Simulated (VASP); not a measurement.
# Na2Au (I4/mcm) in VASP: notebook, part 2 of 2

VASP 6.6.1. The steps go on from the part before.

### 3 Single point, PBEsol

This run uses another cell than the first one, of 24.30 Å³/atom.

Input file INCAR:

```
PREC     = Accurate       # precision mode
ENCUT    = 520            # plane-wave cutoff, eV
EDIFF    = 1E-7           # SCF threshold, eV
ISMEAR   = 1              # smearing method
SIGMA    = 0.1            # smearing width, eV
LREAL    = False          # projectors in reciprocal space
LASPH    = True           # aspherical terms in the spheres
NELM     = 80             # most SCF steps
ALGO     = Normal         # electronic algorithm
ISIF     = 2              # what is computed and relaxed
LWAVE    = False          # write WAVECAR
LCHARG   = True           # write CHGCAR
GGA      = PS             # functional
LELF     = True           # ELF
LVHAR    = True         
NBANDS   = 34             # bands
```

Input file KPOINTS:

```
Automatic mesh
0
Gamma
  6 6 6
```

Input file POSCAR:

```
Na2Au
1.0
   -3.6583789911      3.6583789911      2.7236846149
    3.6583789911     -3.6583789911      2.7236846149
    3.6583789911      3.6583789911     -2.7236846149
Na Au
4 2
Direct
    0.6580000000      0.1580000000      0.8160000000
    0.1580000000      0.3420000000      0.5000000000
    0.3420000000      0.8420000000      0.1840000000
    0.8420000000      0.6580000000      0.5000000000
    0.2500000000      0.2500000000      0.0000000000
    0.7500000000      0.7500000000      0.0000000000
```

Potentials or basis: VASP PAW PBE potentials, release 64 (Na_pv, Au).

Started as:

```sh
> cat potpaw_PBE.64/Na_pv/POTCAR potpaw_PBE.64/Au/POTCAR > POTCAR
> mpirun -np 1 vasp_std > vasp.out
```

OUTCAR:

```text
PREC = Accurate
   ENCUT = 520
   EDIFF = 1E-7
   ISMEAR = 1
   LREAL = False
   LASPH = True
   NELM = 80
   ISIF = 2
   GGA = PS

 ion  position               nearest neighbor table
   1  0.658  0.158  0.816-   5 3.07   6 3.07   5 3.07   6 3.07
   2  0.158  0.342  0.500-   6 3.07   5 3.07   5 3.07   6 3.07
   3  0.342  0.842  0.184-   5 3.07   6 3.07   5 3.07   6 3.07
   4  0.842  0.658  0.500-   5 3.07   6 3.07   6 3.07   5 3.07
   5  0.250  0.250  0.000-   6 2.72   6 2.72   1 3.07   2 3.07   3 3.07   4 3.07   2 3.07   4 3.07
                             1 3.07   3 3.07
   6  0.750  0.750  0.000-   5 2.72   5 2.72   1 3.07   3 3.07   4 3.07   3 3.07   4 3.07   1 3.07
                             2 3.07   2 3.07

  LATTYP: Found a body centered tetragonal cell.
 ALAT       =     7.3167579822
 C/A-ratio  =     0.7445058649

  Lattice vectors:

 A1 = (  -3.6583789911,   3.6583789911,   2.7236846149)
 A2 = (   3.6583789911,  -3.6583789911,   2.7236846149)
 A3 = (   3.6583789911,   3.6583789911,  -2.7236846149)

Analysis of symmetry for initial positions (statically):
=====================================================================
 Subroutine PRICEL returns:
 Original cell was already a primitive cell.

 Routine SETGRP: Setting up the symmetry group for a
 body centered tetragonal supercell.

 Subroutine GETGRP returns: Found 16 space group operations
 (whereof  8 operations were pure point group operations)
 out of a pool of 16 trial point group operations.

The static configuration has the point symmetry C_4h.
 The point group associated with its full space group is D_4h.

Analysis of symmetry for dynamics (positions and initial velocities):
=====================================================================
 Subroutine PRICEL returns:
 Original cell was already a primitive cell.

 Routine SETGRP: Setting up the symmetry group for a
 body centered tetragonal supercell.

 Subroutine GETGRP returns: Found 16 space group operations
 (whereof  8 operations were pure point group operations)
 out of a pool of 16 trial point group operations.

The dynamic configuration has the point symmetry C_4h.
 The point group associated with its full space group is D_4h.

 Subroutine INISYM returns: Found 16 space group operations
 (whereof  8 operations are pure point group operations),
 and found     1 'primitive' translations

----------------------------------------------------------------------------------------

                                     Primitive cell

  volume of cell :     145.8123

  direct lattice vectors                    reciprocal lattice vectors
    -3.658378991  3.658378991  2.723684615     0.000000000  0.136672554  0.183574852
     3.658378991 -3.658378991  2.723684615     0.136672554  0.000000000  0.183574852
     3.658378991  3.658378991 -2.723684615     0.136672554  0.136672554  0.000000000

  length of vectors
     5.846873657  5.846873657  5.846873657     0.228864836  0.228864836  0.193284179

  position of ions in fractional coordinates (direct lattice)
     0.658000000  0.158000000  0.816000000
     0.158000000  0.342000000  0.500000000
[... 41 lines left out ...]
            Coordinates               Weight
  0.000000  0.000000  0.000000      1.000000
  0.166667  0.000000 -0.000000      8.000000
  0.333333  0.000000 -0.000000      8.000000
  0.500000  0.000000 -0.000000      4.000000
  0.166667  0.166667 -0.000000      8.000000
  0.333333  0.166667 -0.000000     16.000000
[... 16 lines left out ...]
 -0.333333 -0.333333  0.166667      8.000000
 -0.166667 -0.333333  0.166667      8.000000
 [... further k-points ...]
   k-points           NKPTS =     30   k-points in BZ     NKDIM =     30   number of bands    NBANDS=     34
   number of dos      NEDOS =    301   number of ions     NIONS =      6
   total plane-waves  NPLWV = 110592
   dimension x,y,z NGX =    48 NGY =   48 NGZ =   48
   dimension x,y,z NGXF=    96 NGYF=   96 NGZF=   96
   ions per type =               4   2
   NGX,Y,Z   is equivalent  to a cutoff of  13.65, 13.65, 13.65 a.u.
   NGXF,Y,Z  is equivalent  to a cutoff of  27.30, 27.30, 27.30 a.u.
 SYSTEM =  unknown system
   PREC   = accura    normal or accurate (medium, high low for compatibility)
   ISTART =      0    job   : 0-new  1-cont  2-samecut
   ICHARG =      2    charge: 1-file 2-atom 10-const
   ISPIN  =      1    spin polarized calculation?
   LNONCOLLINEAR =      F non collinear calculations
   LSORBIT =      F    spin-orbit coupling
   LASPH  =      T    aspherical Exc in radial PAW
   ENCUT  =  520.0 eV  38.22 Ry    6.18 a.u.  10.87 10.87 10.87*2*pi/ulx,y,z
   NELM   =     80;   NELMIN=  2; NELMDL= -5     # of ELM steps
   EDIFF  = 0.1E-06   stopping-criterion for ELM
   LREAL  =      F    real-space projection
   EDIFFG = 0.1E-05   stopping-criterion for IOM
   NSW    =      0    number of steps for IOM
   IBRION =     -1    ionic relax: 0-MD 1-quasi-New 2-CG
   NFREE  =      0    steps in history (QN), initial steepest desc. (CG)
   ISIF   =      2    stress and relaxation
   ISYM   =      2    0-nonsym 1-usesym 2-fastsym
   POTIM  = 0.5000    time-step for ionic-motion
   TEBEG  =    0.0;   TEEND  =   0.0 temperature during run
   PSTRESS=    0.0 pullay stress
   NELECT =      50.0000    total number of electrons
   NUPDOWN=      -1.0000    fix difference up-down
   EMIN   =  10.00;   EMAX   =-10.00  energy-range for DOS
   EFERMI =   0.00;   METHOD = LEGACY
   ISMEAR =     1;   SIGMA  =   0.10  broadening in eV -4-tet -1-fermi 0-gaus
   EFERMI_NEDOS =   21; number of points for ismear=-14 and -15
   IALGO  =     38    algorithm
   IMIX   =      4    mixing-type and parameters
     AMIX     =   0.40;   BMIX     =  1.00
     AMIX_MAG =   1.60;   BMIX_MAG =  1.00
  volume/ion in A,a.u.               =      24.30       164.00
  Fermi-wavevector in a.u.,A,eV,Ry     =   1.145865  2.165371 17.864538  1.313006
  Thomas-Fermi vector in A             =   2.282552
   LORBIT       =      0    0 simple, 1 ext, 2 COOP (PROOUT), +10 PAW based schemes
   GGA     = PS    functional components
   LHFCALC =     F    Hartree Fock is set to
   AEXX    =    0.0000 exact exchange contribution
   IVDW    =     0    specifies the selected vdW correction
   LEPSILON=     F    determine dielectric tensor
   LRPA    =     F    only Hartree local field effects (RPA)
 non-spin polarized calculation
 Methfessel and Paxton  Order N= 1 SIGMA  =   0.10
  energy-cutoff  :      520.00
  volume of cell :      145.81
 maximum number of plane-waves:      3945
 NGX is ok and might be reduce to    48
   NGX = 21   NGY = 21   NGZ = 21

 number of electron      50.0000011 magnetization

 Free energy of the ion-electron system (eV)
  ---------------------------------------------------
  ext. energy  EPLUGINS =         0.00000000
  ---------------------------------------------------
  free energy    TOTEN  =       -14.71330749 eV

  energy without entropy =      -14.71385111  energy(sigma->0) =      -14.71348870

 E-fermi :   2.7933     XC(G=0):  -8.6099

 val. band max:        2.7870918968   @ k =   0.1667   0.1667  -0.0000
 cond. band min:       2.7957068514   @ k =   0.1667   0.0000  -0.0000
 fundamental gap:      0.0086149546
 Fermi energy:         2.7932855165

 k-point     1 :       0.0000    0.0000    0.0000
  band No.  band energies     occupation
      1     -21.5531      2.00000
      2     -21.5489      2.00000
      3     -21.5308      2.00000
      4     -21.5308      2.00000
      5     -21.5119      2.00000
      6     -21.5005      2.00000
[... 877 lines left out ...]
     33      10.0661      0.00000
     34      10.5652      0.00000

 [... further k-points ...]

------------------------ aborting loop because EDIFF is reached ----------------------------------------

  FORCE on cell =-STRESS in cart. coord.  units (eV):
  Direction    XX          YY          ZZ          XY          YZ          ZX
  --------------------------------------------------------------------------------------
  -------------------------------------------------------------------------------------
  Total       -0.1736919     -0.1736919      0.4491585      0.0000000      0.0000000      0.0000000
  in kB       -1.9085165     -1.9085165      4.9353273      0.0000000      0.0000000      0.0000000
  external PRESSURE =       0.3727647 kB  Pullay stress =       0.0000000 kB

 VOLUME and BASIS-vectors are now :
 -----------------------------------------------------------------------------
  energy-cutoff  :      520.00
  volume of cell :      145.81
      direct lattice vectors                 reciprocal lattice vectors
    -3.658378991  3.658378991  2.723684615     0.000000000  0.136672554  0.183574852
     3.658378991 -3.658378991  2.723684615     0.136672554  0.000000000  0.183574852
     3.658378991  3.658378991 -2.723684615     0.136672554  0.136672554  0.000000000

 POSITION                                       TOTAL-FORCE (eV/Angst)
 -----------------------------------------------------------------------------------
      1.15605      4.81443      0.00000         0.202645      0.202645      0.000000
      2.50233      1.15605      0.00000        -0.202645      0.202645      0.000000
      2.50233     -1.15605      2.72368        -0.202645     -0.202645     -0.000000
      1.15605      2.50233      2.72368         0.202645     -0.202645     -0.000000
      0.00000      0.00000      1.36184        -0.000000      0.000000      0.000000
      0.00000      0.00000      4.08553         0.000000      0.000000      0.000000
 -----------------------------------------------------------------------------------
    total drift:                                0.000000      0.000000     -0.000000

  FREE ENERGIE OF THE ION-ELECTRON SYSTEM (eV)
  ---------------------------------------------------
  free  energy   TOTEN  =       -14.7133074876 eV

  energy  without entropy=      -14.7138511105  energy(sigma->0) =      -14.71348870
```

It took 2.3 min on 1 thread of Intel Xeon Platinum 8259CL at 2.50GHz (Skylake/Cascade Lake), shared host; peak memory 0.37 GiB.

Results:

```
Free energy            : -14.7133 eV
Pressure               : 0.0 GPa
Largest force          : 0.287 eV/Å
Band gap on the k mesh : zero (bands 25 and 26 overlap by 2.09 eV)
```

Forces on the atoms (eV/Å):
```
Na   0.203  0.203  0.000
Na  -0.203  0.203  0.000
Na  -0.203 -0.203  0.000
Na   0.203 -0.203  0.000
Au   0.000  0.000  0.000
Au   0.000  0.000  0.000
```

Caveat: the PAW data sets were made with another functional, which shifts forces and pressure a little; spin-orbit coupling is left out, which moves the levels of the heavy elements.
